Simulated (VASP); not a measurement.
# TcB (P6_3/mmc) in VASP: a series of runs

The runs below take TcB through single point, with r2SCAN.

All numbers are computed with VASP 6.6.1; they aren't measurements. Logs are shortened: lines on timing, memory, paths and dates and some standing lists are left out, and cuts for length are marked.

## 1. The cell of the first run

Symmetry: P6_3/mmc, No. 194, hexagonal system. The conventional cell has a = 2.875 Å, b = 2.875 Å, c = 5.946 Å, α = 90.00°, β = 90.00°, γ = 120.00°. Within 3.0 Å of Tc (site symmetry -3m) lie 6 B at 2.23 Å and 8 Tc at 2.88 to 2.97 Å. Within 2.9 Å of B (site symmetry -6m2) lie 6 Tc at 2.23 Å and 6 B at 2.88 Å.

## 2. Single point, r2SCAN

Contents of POSCAR:

```
TcB
1.0
    2.8754319300      0.0000000000      0.0000000000
   -1.4377159700      2.4901971000      0.0000000000
    0.0000000000      0.0000000000      5.9458570000
Tc B
2 2
Direct
    0.0000000000      0.0000000000      0.0000000000
    0.0000000000      0.0000000000      0.5000000000
    0.6666666667      0.3333333333      0.7500000000
    0.3333333333      0.6666666667      0.2500000000
```

Contents of INCAR.step1:

```
SYSTEM = TcB
ALGO = Normal ; EDIFF = 1E-5
ENCUT = 550 ; GGA = PE
GGA_COMPAT = .FALSE. ; ISMEAR = 1
LASPH = .TRUE. ; LCHARG = .FALSE.
LREAL = .FALSE. ; LWAVE = .TRUE.
NBANDS = 24 ; NELM = 120
PREC = Accurate ; SIGMA = 0.1
```

Contents of INCAR.step2:

```
SYSTEM = TcB
ALGO = Normal ; EDIFF = 1E-6
ENCUT = 550 ; GGA_COMPAT = .FALSE.
ISIF = 2 ; ISMEAR = 1
ISTART = 1 ; LASPH = .TRUE.
LCHARG = .FALSE. ; LMIXTAU = .TRUE.
LREAL = .FALSE. ; LWAVE = .FALSE.
METAGGA = R2SCAN ; NBANDS = 24
NELM = 120 ; PREC = Accurate
SIGMA = 0.1
```

Contents of KPOINTS:

```
k-points
0
G
  9 9 4
  0 0 0
```

Potentials or basis: VASP PAW PBE potentials, release 64 (Tc_pv, B).

Run with:

```sh
cat potpaw_PBE.64/Tc_pv/POTCAR potpaw_PBE.64/B/POTCAR > POTCAR
cp INCAR.step1 INCAR
mpirun -np 1 vasp_std > vasp.out
cp INCAR.step2 INCAR
mpirun -np 1 vasp_std > vasp.out
```

OUTCAR:

```text
SYSTEM = TcB
   EDIFF = 1E-6
   ENCUT = 550
   ISIF = 2
   ISMEAR = 1
   ISTART = 1
   LASPH = .TRUE.
   LREAL = .FALSE.
   METAGGA = R2SCAN
   NELM = 120
   PREC = Accurate

 ion  position               nearest neighbor table
   1  0.000  0.000  0.000-   3 2.23   4 2.23   3 2.23   4 2.23   3 2.23   4 2.23   2 2.97   2 2.97

   2  0.000  0.000  0.500-   3 2.23   4 2.23   3 2.23   4 2.23   3 2.23   4 2.23   1 2.97   1 2.97

   3  0.667  0.333  0.750-   1 2.23   2 2.23   1 2.23   2 2.23   1 2.23   2 2.23
   4  0.333  0.667  0.250-   1 2.23   2 2.23   1 2.23   2 2.23   1 2.23   2 2.23

  LATTYP: Found a hexagonal cell.
 ALAT       =     2.8754319300
 C/A-ratio  =     2.0678135128

  Lattice vectors:

 A1 = (   2.8754319300,   0.0000000000,   0.0000000000)
 A2 = (  -1.4377159700,   2.4901971000,   0.0000000000)
 A3 = (   0.0000000000,   0.0000000000,   5.9458570000)

Analysis of symmetry for initial positions (statically):
=====================================================================
 Subroutine PRICEL returns:
 Original cell was already a primitive cell.

 Routine SETGRP: Setting up the symmetry group for a
 hexagonal supercell.

 Subroutine GETGRP returns: Found 24 space group operations
 (whereof 12 operations were pure point group operations)
 out of a pool of 24 trial point group operations.

The static configuration has the point symmetry D_3d.
 The point group associated with its full space group is D_6h.

Analysis of symmetry for dynamics (positions and initial velocities):
=====================================================================
 Subroutine PRICEL returns:
 Original cell was already a primitive cell.

 Routine SETGRP: Setting up the symmetry group for a
 hexagonal supercell.

 Subroutine GETGRP returns: Found 24 space group operations
 (whereof 12 operations were pure point group operations)
 out of a pool of 24 trial point group operations.

The dynamic configuration has the point symmetry D_3d.
 The point group associated with its full space group is D_6h.

 Subroutine INISYM returns: Found 24 space group operations
 (whereof 12 operations are pure point group operations),
 and found     1 'primitive' translations

----------------------------------------------------------------------------------------

                                     Primitive cell

  volume of cell :      42.5747

  direct lattice vectors                    reciprocal lattice vectors
     2.875431930  0.000000000  0.000000000     0.347773839  0.200787320  0.000000000
    -1.437715970  2.490197100  0.000000000     0.000000000  0.401574638  0.000000000
     0.000000000  0.000000000  5.945857000     0.000000000  0.000000000  0.168184334

  length of vectors
     2.875431930  2.875431934  5.945857000     0.401574639  0.401574638  0.168184334

  position of ions in fractional coordinates (direct lattice)
     0.000000000  0.000000000  0.000000000
     0.000000000  0.000000000  0.500000000
     0.666666667  0.333333333  0.750000000
     0.333333333  0.666666667  0.250000000

  ion indices of the primitive-cell ions
   primitive index   ion index
                 1           1
                 2           2
                 3           3
                 4           4

----------------------------------------------------------------------------------------

 KPOINTS: k-points

Automatic generation of k-mesh.
 Grid dimensions read from file:
 generate k-points for:    9    9    4

 Generating k-lattice:

  Cartesian coordinates                     Fractional coordinates (reciprocal lattice)
     0.038641538  0.022309702  0.000000000     0.111111111  0.000000000  0.000000000
     0.000000000  0.044619404  0.000000000     0.000000000  0.111111111  0.000000000
     0.000000000  0.000000000  0.042046084     0.000000000  0.000000000  0.250000000

  Length of vectors
     0.044619404  0.044619404  0.042046084

  Shift w.r.t. Gamma in fractional coordinates (k-lattice)
     0.000000000  0.000000000  0.000000000

 Subroutine IBZKPT returns following result:
 ===========================================

 Found     36 irreducible k-points:

 Following reciprocal coordinates:
            Coordinates               Weight
  0.000000  0.000000  0.000000      1.000000
  0.111111  0.000000  0.000000      6.000000
  0.222222 -0.000000  0.000000      6.000000
  0.333333 -0.000000  0.000000      6.000000
  0.444444 -0.000000  0.000000      6.000000
  0.111111  0.111111  0.000000      6.000000
[... 16 lines left out ...]
  0.333333  0.222222  0.250000     24.000000
  0.333333  0.333333  0.250000      4.000000
 [... further k-points ...]
   k-points           NKPTS =     36   k-points in BZ     NKDIM =     36   number of bands    NBANDS=     24
   number of dos      NEDOS =    301   number of ions     NIONS =      4
   total plane-waves  NPLWV =  27648
   dimension x,y,z NGX =    24 NGY =   24 NGZ =   48
   dimension x,y,z NGXF=    48 NGYF=   48 NGZF=   96
   ions per type =               2   2
   NGX,Y,Z   is equivalent  to a cutoff of  13.88, 13.88, 13.42 a.u.
   NGXF,Y,Z  is equivalent  to a cutoff of  27.75, 27.75, 26.84 a.u.
 SYSTEM =  TcB
   PREC   = accura    normal or accurate (medium, high low for compatibility)
   ISTART =      1    job   : 0-new  1-cont  2-samecut
   ICHARG =      0    charge: 1-file 2-atom 10-const
   ISPIN  =      1    spin polarized calculation?
   LNONCOLLINEAR =      F non collinear calculations
   LSORBIT =      F    spin-orbit coupling
   LASPH  =      T    aspherical Exc in radial PAW
   ENCUT  =  550.0 eV  40.42 Ry    6.36 a.u.   5.50  5.50 11.37*2*pi/ulx,y,z
   NELM   =    120;   NELMIN=  2; NELMDL=  0     # of ELM steps
   EDIFF  = 0.1E-05   stopping-criterion for ELM
   LREAL  =      F    real-space projection
   EDIFFG = 0.1E-04   stopping-criterion for IOM
   NSW    =      0    number of steps for IOM
   IBRION =     -1    ionic relax: 0-MD 1-quasi-New 2-CG
   NFREE  =      0    steps in history (QN), initial steepest desc. (CG)
   ISIF   =      2    stress and relaxation
   ISYM   =      2    0-nonsym 1-usesym 2-fastsym
   POTIM  = 0.5000    time-step for ionic-motion
   TEBEG  =    0.0;   TEEND  =   0.0 temperature during run
   PSTRESS=    0.0 pullay stress
   NELECT =      32.0000    total number of electrons
   NUPDOWN=      -1.0000    fix difference up-down
   EMIN   =  10.00;   EMAX   =-10.00  energy-range for DOS
   EFERMI =   0.00;   METHOD = LEGACY
   ISMEAR =     1;   SIGMA  =   0.10  broadening in eV -4-tet -1-fermi 0-gaus
   EFERMI_NEDOS =   21; number of points for ismear=-14 and -15
   IALGO  =     38    algorithm
   IMIX   =      4    mixing-type and parameters
     AMIX     =   0.40;   BMIX     =  1.00
     AMIX_MAG =   1.60;   BMIX_MAG =  1.00
  volume/ion in A,a.u.               =      10.64        71.83
  Fermi-wavevector in a.u.,A,eV,Ry     =   1.488473  2.812807 30.144428  2.215553
  Thomas-Fermi vector in A             =   2.601504
   LORBIT       =      0    0 simple, 1 ext, 2 COOP (PROOUT), +10 PAW based schemes
   METAGGA = R2SCAN    functional components
   LHFCALC =     F    Hartree Fock is set to
   AEXX    =    0.0000 exact exchange contribution
   IVDW    =     0    specifies the selected vdW correction
   LEPSILON=     F    determine dielectric tensor
   LRPA    =     F    only Hartree local field effects (RPA)
 non-spin polarized calculation
 Methfessel and Paxton  Order N= 1 SIGMA  =   0.10
  energy-cutoff  :      550.00
  volume of cell :       42.57
 maximum number of plane-waves:      1283
 NGX is ok and might be reduce to    24
   NGX = 11   NGY = 11   NGZ = 23

 number of electron      32.0000000 magnetization

 Free energy of the ion-electron system (eV)
  ---------------------------------------------------
  ext. energy  EPLUGINS =         0.00000000
  ---------------------------------------------------
  free energy    TOTEN  =       -67.58031890 eV

  energy without entropy =      -67.57785874  energy(sigma->0) =      -67.57949884

 E-fermi :  10.2315     XC(G=0): -14.3791

 val. band max:       10.2282879370   @ k =   0.3333   0.2222   0.0000
 cond. band min:      10.2395023391   @ k =   0.2222  -0.0000   0.2500
 fundamental gap:      0.0112144021
 Fermi energy:        10.2315149506

 k-point     1 :       0.0000    0.0000    0.0000
  band No.  band energies     occupation
      1     -29.8712      2.00000
      2     -29.4904      2.00000
      3     -29.4080      2.00000
      4     -29.4080      2.00000
      5     -29.3764      2.00000
      6     -29.3764      2.00000
[... 16 lines left out ...]
     23      20.4263      0.00000
     24      20.4263      0.00000

 k-point     2 :       0.1111    0.0000    0.0000
  band No.  band energies     occupation
      1     -29.8561      2.00000
      2     -29.4907      2.00000
      3     -29.4787      2.00000
      4     -29.4565      2.00000
      5     -29.4271      2.00000
      6     -29.3947      2.00000
[... 16 lines left out ...]
     23      19.6446      0.00000
     24      20.0505      0.00000

 k-point     3 :       0.2222   -0.0000    0.0000
  band No.  band energies     occupation
      1     -29.8176      2.00000
      2     -29.6966      2.00000
      3     -29.6563      2.00000
      4     -29.4752      2.00000
      5     -29.4489      2.00000
      6     -29.4409      2.00000
[... 16 lines left out ...]
     23      18.4977      0.00000
     24      19.8315      0.00000

 k-point     4 :       0.3333   -0.0000    0.0000
  band No.  band energies     occupation
      1     -29.9248      2.00000
      2     -29.8779      2.00000
      3     -29.7733      2.00000
      4     -29.5294      2.00000
      5     -29.4929      2.00000
      6     -29.4149      2.00000
[... 16 lines left out ...]
     23      18.4055      0.00000
     24      20.2643      0.00000

 k-point     5 :       0.4444   -0.0000    0.0000
  band No.  band energies     occupation
      1     -30.0704      2.00000
      2     -30.0195      2.00000
      3     -29.7443      2.00000
      4     -29.5646      2.00000
      5     -29.5267      2.00000
      6     -29.3926      2.00000
[... 16 lines left out ...]
     23      19.5390      0.00000
     24      20.6783      0.00000

 k-point     6 :       0.1111    0.1111    0.0000
  band No.  band energies     occupation
      1     -29.8292      2.00000
      2     -29.6275      2.00000
      3     -29.5892      2.00000
      4     -29.4682      2.00000
      5     -29.4581      2.00000
      6     -29.4341      2.00000
[... 16 lines left out ...]
     23      19.1020      0.00000
     24      19.3803      0.00000
[... 379 lines left out ...]
 k-point    21 :       0.4444    0.1111    0.2500
  band No.  band energies     occupation
      1     -30.0571      2.00000
      2     -30.0212      2.00000
      3     -29.6864      2.00000
      4     -29.6154      2.00000
      5     -29.5874      2.00000
      6     -29.4390      2.00000
[... 16 lines left out ...]
     23      19.0026      0.00000
     24      19.4306      0.00000

 k-point    22 :       0.2222    0.2222    0.2500
  band No.  band energies     occupation
      1     -29.9289      2.00000
      2     -29.8954      2.00000
      3     -29.7031      2.00000
      4     -29.6392      2.00000
      5     -29.6112      2.00000
      6     -29.4528      2.00000
[... 16 lines left out ...]
     23      18.9999      0.00000
     24      19.0373      0.00000

 k-point    23 :       0.3333    0.2222    0.2500
  band No.  band energies     occupation
      1     -29.9796      2.00000
      2     -29.9450      2.00000
      3     -29.7289      2.00000
      4     -29.6988      2.00000
      5     -29.6815      2.00000
      6     -29.4350      2.00000
[... 16 lines left out ...]
     23      19.0388      0.00000
     24      19.5309      0.00000

 k-point    24 :       0.3333    0.3333    0.2500
  band No.  band energies     occupation
      1     -29.8794      2.00000
      2     -29.8794      2.00000
      3     -29.8465      2.00000
      4     -29.8465      2.00000
      5     -29.6741      2.00000
      6     -29.4288      2.00000
[... 16 lines left out ...]
     23      19.3676      0.00000
     24      19.3676      0.00000

 [... further k-points ...]

------------------------ aborting loop because EDIFF is reached ----------------------------------------

  FORCE on cell =-STRESS in cart. coord.  units (eV):
  Direction    XX          YY          ZZ          XY          YZ          ZX
  --------------------------------------------------------------------------------------
  -------------------------------------------------------------------------------------
  Total       -0.8532648     -0.8532648     -1.6663944      0.0000000     -0.0000000      0.0000000
  in kB      -32.1102079    -32.1102079    -62.7100451      0.0000001     -0.0000000      0.0000000
  external PRESSURE =     -42.3101536 kB  Pullay stress =       0.0000000 kB

 VOLUME and BASIS-vectors are now :
 -----------------------------------------------------------------------------
  energy-cutoff  :      550.00
  volume of cell :       42.57
      direct lattice vectors                 reciprocal lattice vectors
     2.875431930  0.000000000  0.000000000     0.347773839  0.200787320  0.000000000
    -1.437715970  2.490197100  0.000000000     0.000000000  0.401574638  0.000000000
     0.000000000  0.000000000  5.945857000     0.000000000  0.000000000  0.168184334

 POSITION                                       TOTAL-FORCE (eV/Angst)
 -----------------------------------------------------------------------------------
      0.00000      0.00000      0.00000         0.000000      0.000000     -0.000000
      0.00000      0.00000      2.97293         0.000000      0.000000     -0.000000
      1.43772      0.83007      4.45939        -0.000000     -0.000000     -0.000000
     -0.00000      1.66013      1.48646        -0.000000      0.000000      0.000000
 -----------------------------------------------------------------------------------
    total drift:                               -0.000000      0.000000      0.000000

  FREE ENERGIE OF THE ION-ELECTRON SYSTEM (eV)
  ---------------------------------------------------
  free  energy   TOTEN  =       -67.5803188966 eV

  energy  without entropy=      -67.5778587412  energy(sigma->0) =      -67.57949884
```

Wall time 3.5 min (1 thread of Intel Xeon 8481C, shared host); peak memory 0.19 GiB.

Results:

- Free energy: -67.5803 eV
- Pressure: -4.2 GPa
- Band gap on the k mesh: zero (bands 16 and 17 overlap by 1.05 eV)

Levels at points of the mesh, in eV from the Fermi level:
```
           k point  band 13  band 14  band 15  band 16  band 17  band 18  band 19  band 20
(0.00, 0.00, 0.00)    -1.27    -1.27    -0.38    -0.38     1.40     1.40     1.95     2.43
(0.00, 0.00, 0.50)    -2.03    -2.03     0.29     0.29     0.29     0.29     1.73     1.73
```

Caveat: the cell stands under tension; the PAW data sets were made with another functional, which shifts forces and pressure a little.

## 3. Single point, r2SCAN

POSCAR is that of step 2.

Contents of INCAR.step1:

```
PREC = Accurate ; ENCUT = 550
ISMEAR = 1 ; SIGMA = 0.1
LREAL = F ; LASPH = T
NELM = 120 ; NBANDS = 24
GGA = PE ; ALGO = Normal
EDIFF = 1E-5 ; LWAVE = T
LCHARG = F ; GGA_COMPAT = F
```

Contents of INCAR.step2:

```
PREC = Accurate ; ENCUT = 550
EDIFF = 1E-6 ; ISMEAR = 1
SIGMA = 0.1 ; LREAL = F
LASPH = T ; NELM = 120
ALGO = Normal ; ISIF = 2
LWAVE = F ; LCHARG = T
METAGGA = R2SCAN ; LMIXTAU = T
LELF = T ; LVHAR = T
NBANDS = 24 ; ISTART = 1
GGA_COMPAT = F
```

Contents of KPOINTS:

```
Automatic mesh
0
Gamma
  9 9 4
```

Potentials or basis: VASP PAW PBE potentials, release 64 (Tc_pv, B).

Run with:

```sh
cat potpaw_PBE.64/Tc_pv/POTCAR potpaw_PBE.64/B/POTCAR > POTCAR
cp INCAR.step1 INCAR
mpirun -np 1 vasp_std > vasp.out
cp INCAR.step2 INCAR
mpirun -np 1 vasp_std > vasp.out
```

OUTCAR:

```text
PREC = Accurate
   ENCUT = 550
   EDIFF = 1E-6
   ISMEAR = 1
   LREAL = F
   LASPH = T
   NELM = 120
   ISIF = 2
   METAGGA = R2SCAN
   ISTART = 1

 ion  position               nearest neighbor table
   1  0.000  0.000  0.000-   3 2.23   4 2.23   3 2.23   4 2.23   3 2.23   4 2.23   2 2.97   2 2.97

   2  0.000  0.000  0.500-   3 2.23   4 2.23   3 2.23   4 2.23   3 2.23   4 2.23   1 2.97   1 2.97

   3  0.667  0.333  0.750-   1 2.23   2 2.23   1 2.23   2 2.23   1 2.23   2 2.23
   4  0.333  0.667  0.250-   1 2.23   2 2.23   1 2.23   2 2.23   1 2.23   2 2.23
[... 853 lines left out ...]
  --------------------------------------------------------------------------------------
  -------------------------------------------------------------------------------------
  Total       -0.8532648     -0.8532648     -1.6663944      0.0000000     -0.0000000      0.0000000
  in kB      -32.1102079    -32.1102079    -62.7100451      0.0000001     -0.0000000      0.0000000
  external PRESSURE =     -42.3101536 kB  Pullay stress =       0.0000000 kB

 VOLUME and BASIS-vectors are now :
 -----------------------------------------------------------------------------
  energy-cutoff  :      550.00
  volume of cell :       42.57
      direct lattice vectors                 reciprocal lattice vectors
     2.875431930  0.000000000  0.000000000     0.347773839  0.200787320  0.000000000
    -1.437715970  2.490197100  0.000000000     0.000000000  0.401574638  0.000000000
     0.000000000  0.000000000  5.945857000     0.000000000  0.000000000  0.168184334

 POSITION                                       TOTAL-FORCE (eV/Angst)
 -----------------------------------------------------------------------------------
      0.00000      0.00000      0.00000         0.000000      0.000000     -0.000000
      0.00000      0.00000      2.97293         0.000000      0.000000     -0.000000
      1.43772      0.83007      4.45939        -0.000000     -0.000000     -0.000000
     -0.00000      1.66013      1.48646        -0.000000      0.000000      0.000000
 -----------------------------------------------------------------------------------
    total drift:                               -0.000000      0.000000      0.000000

  FREE ENERGIE OF THE ION-ELECTRON SYSTEM (eV)
  ---------------------------------------------------
  free  energy   TOTEN  =       -67.5803188966 eV

  energy  without entropy=      -67.5778587412  energy(sigma->0) =      -67.57949884
```

OUTCAR.step1:

```text
PREC = Accurate
   ENCUT = 550
   ISMEAR = 1
   LREAL = F
[... 882 lines left out ...]
      0.00000      0.00000      0.00000        -0.000000     -0.000000      0.000000
      0.00000      0.00000      2.97293        -0.000000     -0.000000      0.000000
      1.43772      0.83007      4.45939        -0.000000      0.000000      0.000000
     -0.00000      1.66013      1.48646         0.000000     -0.000000      0.000000
 -----------------------------------------------------------------------------------
    total drift:                               -0.000000      0.000000      0.000000

  FREE ENERGIE OF THE ION-ELECTRON SYSTEM (eV)
  ---------------------------------------------------
  free  energy   TOTEN  =       -35.0152837726 eV

  energy  without entropy=      -35.0128315366  energy(sigma->0) =      -35.01446636
```

It took 1.9 min on 1 thread of Intel Xeon 8481C, shared host; peak memory 0.19 GiB.

What came out:

| Quantity | Value |
| --- | --- |
| Free energy | -67.5803 eV |
| Pressure | -4.2 GPa |
| Band gap on the k mesh | zero (bands 16 and 17 overlap by 1.05 eV) |

Levels at points of the mesh, in eV from the Fermi level:
```csv
k point,band 14,band 15,band 16,band 17,band 18,band 19
"(0.00, 0.00, 0.00)",-1.27,-0.38,-0.38,1.40,1.40,1.95
"(0.00, 0.00, 0.50)",-2.03,0.29,0.29,0.29,0.29,1.73
```

Caveat: the cell stands under tension; the PAW data sets were made with another functional, which shifts forces and pressure a little.
